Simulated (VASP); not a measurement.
# Nb2SnC with r2SCAN: from relaxation to properties, part 2 of 2

Aim: relax Nb2SnC, then compute properties on the relaxed cell. The start is a computed cell from the Materials Project.

VASP 6.6.1; r2SCAN; plane waves and PAW (Nb_sv, Sn_d, C).

So far. Step 5 (Band structure (r2SCAN)): There is no gap at this level. Step 6 (Total and projected DOS (r2SCAN)): The finer mesh and the other smearing move the Fermi level by +0.00 eV from the 7×7×2 run, a small shift, which tests the Fermi level alone. Of the states within 0.3 eV of the Fermi level, the largest shares in the PAW spheres are Nb d 55 % and Sn p 7 %. The rest lies in smaller channels or between the spheres. The relaxed cell has a = 3.273, c = 13.691 Å (conventional setting).

### 7. Optical spectrum (r2SCAN)

LOPTICS sums transitions from filled to empty bands. NBANDS is raised for it.

The input, INCAR:

```
SYSTEM = Nb2SnC
PREC = Accurate
ENCUT = 520
EDIFF = 1E-06
NELM = 100
ISMEAR = 0
SIGMA = 0.05
LREAL = .FALSE.
ALGO = Normal
METAGGA = R2SCAN
LASPH = .TRUE.
NBANDS = 108
LORBIT = 11
LWAVE = .FALSE.
LCHARG = .FALSE.
KPAR = 4
LOPTICS = .TRUE.
NEDOS = 1500
CSHIFT = 0.1
```

The input, POSCAR:

```
Nb2SnC
1.0
    3.2728173604      0.0000000000      0.0000000000
   -1.6364086802      2.8343429761      0.0000000000
    0.0000000000      0.0000000000     13.6906542537
Nb Sn C
4 2 2
Direct
    0.3333333300      0.6666666700      0.0828976602
    0.3333333300      0.6666666700      0.4171023398
    0.6666666700      0.3333333300      0.5828976602
    0.6666666700      0.3333333300      0.9171023398
    0.3333333300      0.6666666700      0.7500000000
    0.6666666700      0.3333333300      0.2500000000
    0.0000000000      0.0000000000      0.0000000000
    0.0000000000      0.0000000000      0.5000000000
```

The input, KPOINTS:

```
Automatic mesh
0
Gamma
10 10 2
0 0 0
```

The projector-augmented-wave data sets are Nb_sv, Sn_d and C (PBE family, release 64).

Launch:

```
mpirun -np 4 vasp_std
```

Wall time 4.4 min (4 MPI ranks of Intel Xeon Platinum 8488C (Sapphire Rapids), shared host); peak memory 2.9 GiB; 17 min of CPU time.

On this mesh force components of up to 0.12 eV/Å appear, so the relaxed positions are not converged with the sampling. These are independent-particle spectra without excitons or local fields, and fine structure depends on the mesh and on CSHIFT. The intraband (Drude) part is not in this spectrum.

Numbers from this step:

| Property | Result |
| --- | --- |
| SCF cycles | 15 |
| bands | 108 |
| free energy (TOTEN) | -172.6712 eV |
| energy at zero smearing | -172.6691 eV |
| Fermi energy | 11.56 eV |
| pressure | 0.1240 GPa |

The imaginary dielectric function has structure finer than the step of the table below, so its rows give means over 0.5 eV, whole bins alone (the curve runs from 0 to 24.9 eV). Peaks (eV: height): xx 0.41: 48.5, 3.01: 16.3; zz 1.23: 55.8.

The imaginary dielectric function by photon energy; means over each step:

```
photon energy (eV)     xx     zz
               0.5   38.0   15.2
               1.0   29.1   44.9
               1.5   15.3   30.7
               2.0   10.7   21.8
               2.5   13.7   17.4
               3.0   15.0   12.5
               3.5   13.8   10.9
               4.0   13.6   8.71
               4.5   13.2   11.3
               5.0   13.3   13.0
               5.5   12.0   12.7
               6.0   10.3   12.9
               6.5   7.35   12.1
               7.0   7.26   12.0
               7.5   7.27   7.37
               8.0   7.60   5.39
               8.5   5.06   3.53
               9.0   3.93   3.45
               9.5   3.30   2.81
              10.0   2.96   2.69
              10.5   2.93   2.28
              11.0   2.14   1.68
              11.5   2.03   1.68
              12.0   1.69   1.81
              12.5   1.60   1.87
              13.0   1.47   1.67
              13.5   1.43   1.12
              14.0   1.26   1.07
              14.5   1.24   1.09
              15.0   1.05  0.969
              15.5  0.952  0.980
              16.0  0.838  0.847
              16.5  0.700  0.891
              17.0  0.649  0.720
              17.5  0.618  0.576
              18.0  0.585  0.517
              18.5  0.511  0.591
              19.0  0.614  0.643
              19.5  0.647  0.646
              20.0  0.578  0.548
              20.5  0.448  0.555
              21.0  0.348  0.487
              21.5  0.370  0.432
              22.0  0.385  0.450
              22.5  0.399  0.496
              23.0  0.369  0.574
              23.5  0.380  0.501
              24.0  0.377  0.412
              24.5  0.330  0.379
```

Real dielectric function against photon energy:

```
photon energy (eV)      xx      zz
                 0    60.4    49.5
                 1    13.1    36.5
                 2    9.34    3.23
                 3    8.71    2.46
                 4    5.34    3.74
                 5    1.05    4.58
                 6   -3.54   -1.16
                 7   -2.26   -4.81
                 8   -2.98   -5.33
                 9   -3.33   -3.79
                10   -1.92   -2.41
                11   -2.07   -1.98
                12   -1.49   -1.16
                13  -0.861   -1.56
                14  -0.912  -0.845
                15  -0.761  -0.635
                16  -0.498  -0.443
                17  -0.184  -0.396
                18  -0.189  -0.117
                19  0.0968   0.273
                20  0.0609   0.124
                21   0.192   0.207
                22   0.362   0.353
                23   0.375   0.318
                24   0.482   0.377
```

Force by atom:

```
atom  x (eV/Å)  y (eV/Å)  z (eV/Å)   size
 Nb1     0.000     0.000    -0.123  0.123
 Nb2     0.000     0.000     0.123  0.123
 Nb3     0.000     0.000    -0.123  0.123
 Nb4     0.000     0.000     0.123  0.123
 Sn5     0.000     0.000     0.000  0.000
 Sn6     0.000     0.000     0.000  0.000
  C7     0.000     0.000     0.000  0.000
  C8     0.000     0.000     0.000  0.000
```

### 8. Electric field gradients (r2SCAN)

Field gradients probe how far the charge around each nucleus departs from cubic symmetry; LASPH keeps the non-spherical terms inside the spheres.

The input, INCAR:

```
SYSTEM = Nb2SnC
PREC = Accurate
ENCUT = 520
EDIFF = 1E-07
NELM = 100
ISMEAR = 0
SIGMA = 0.05
LREAL = .FALSE.
ALGO = Normal
METAGGA = R2SCAN
LASPH = .TRUE.
NBANDS = 54
LORBIT = 11
LWAVE = .FALSE.
LCHARG = .FALSE.
KPAR = 4
LEFG = .TRUE.
```

POSCAR is that of step 7.

The input, KPOINTS:

```
Automatic mesh
0
Gamma
7 7 2
0 0 0
```

Launch:

```
mpirun -np 4 vasp_std
```

Elapsed: 1.7 min, on 4 MPI ranks; peak memory 1.2 GiB; 6.7 min of CPU time.

Numbers from this step:

| Property | Result |
| --- | --- |
| SCF cycles | 17 |
| bands | 54 |
| irreducible k-points | 16 |
| free energy (TOTEN) | -172.7078 eV |
| energy at zero smearing | -172.7072 eV |
| Fermi energy | 11.60 eV |
| pressure | 0.03855 GPa |

Electric field gradients, by row:

```
atom  Vxx (V/Å²)  Vyy (V/Å²)  Vzz (V/Å²)  asymmetry
 Nb1      -11.43      -11.43       22.86          0
 Nb2      -11.43      -11.43       22.86          0
 Nb3      -11.43      -11.43       22.86          0
 Nb4      -11.43      -11.43       22.86          0
 Sn5       124.1       124.1      -248.2          0
 Sn6       124.1       124.1      -248.2          0
  C7        -0.4      -0.399         0.8      0.001
  C8        -0.4      -0.399         0.8      0.001
```

The largest gradient, -248.15 V/Å², sits on Sn5 and like sites; the stable nuclei of Sn have no quadrupole moment in their ground state, so NMR and NQR don't see it.

### 9. What came out

- relaxed volume: 15.87 Å³/atom
- relaxed conventional cell a, b, c: 3.273, 3.273, 13.691 Å; angles 90.0, 90.0, 120.0°
- space group after relaxing, within 0.02 Å: P6_3/mmc (No. 194)
- band gap: none, a metal
- DOS at the Fermi level: 3.53 states/eV/cell
- largest field gradient Vzz: -248.15 V/Å² on Sn5

**Reading.** With r2SCAN, Nb2SnC relaxes to 15.87 Å³/atom in space group P6_3/mmc (held by the symmetry of the run) and comes out as a metal. Band structure (r2SCAN): Of the bands kept, 4 cross the Fermi level on this path. Spin-orbit coupling is left out, and with elements this heavy it would split and shift bands near the Fermi level. The k-sampling is coarse for a metal, so the Fermi level, pressures and the shape of the cell carry errors. No search among competing phases was made, and a listed structure need not be the one stable at ambient conditions. All values are for a static lattice at zero temperature.

[Lines on the potential files, build, host, timing and source positions are cut from VASP's logs without a mark.]

[Logs are printed without paths, hosts, clocks, repeated set-up lines and the standing remarks that a program may print on its own settings, such as how far it seeks lower states.]

[Hosts, paths, dates, database ids (printed as entryN), source tags and the programs' standing remarks are cut or masked in the printed files.]

[A measured line is paired with the nearest computed mode of its activity, which favours agreement.]

[In band tables of VASP the shares of atoms and orbitals are scaled to a sum of 1 inside the atoms' spheres.]
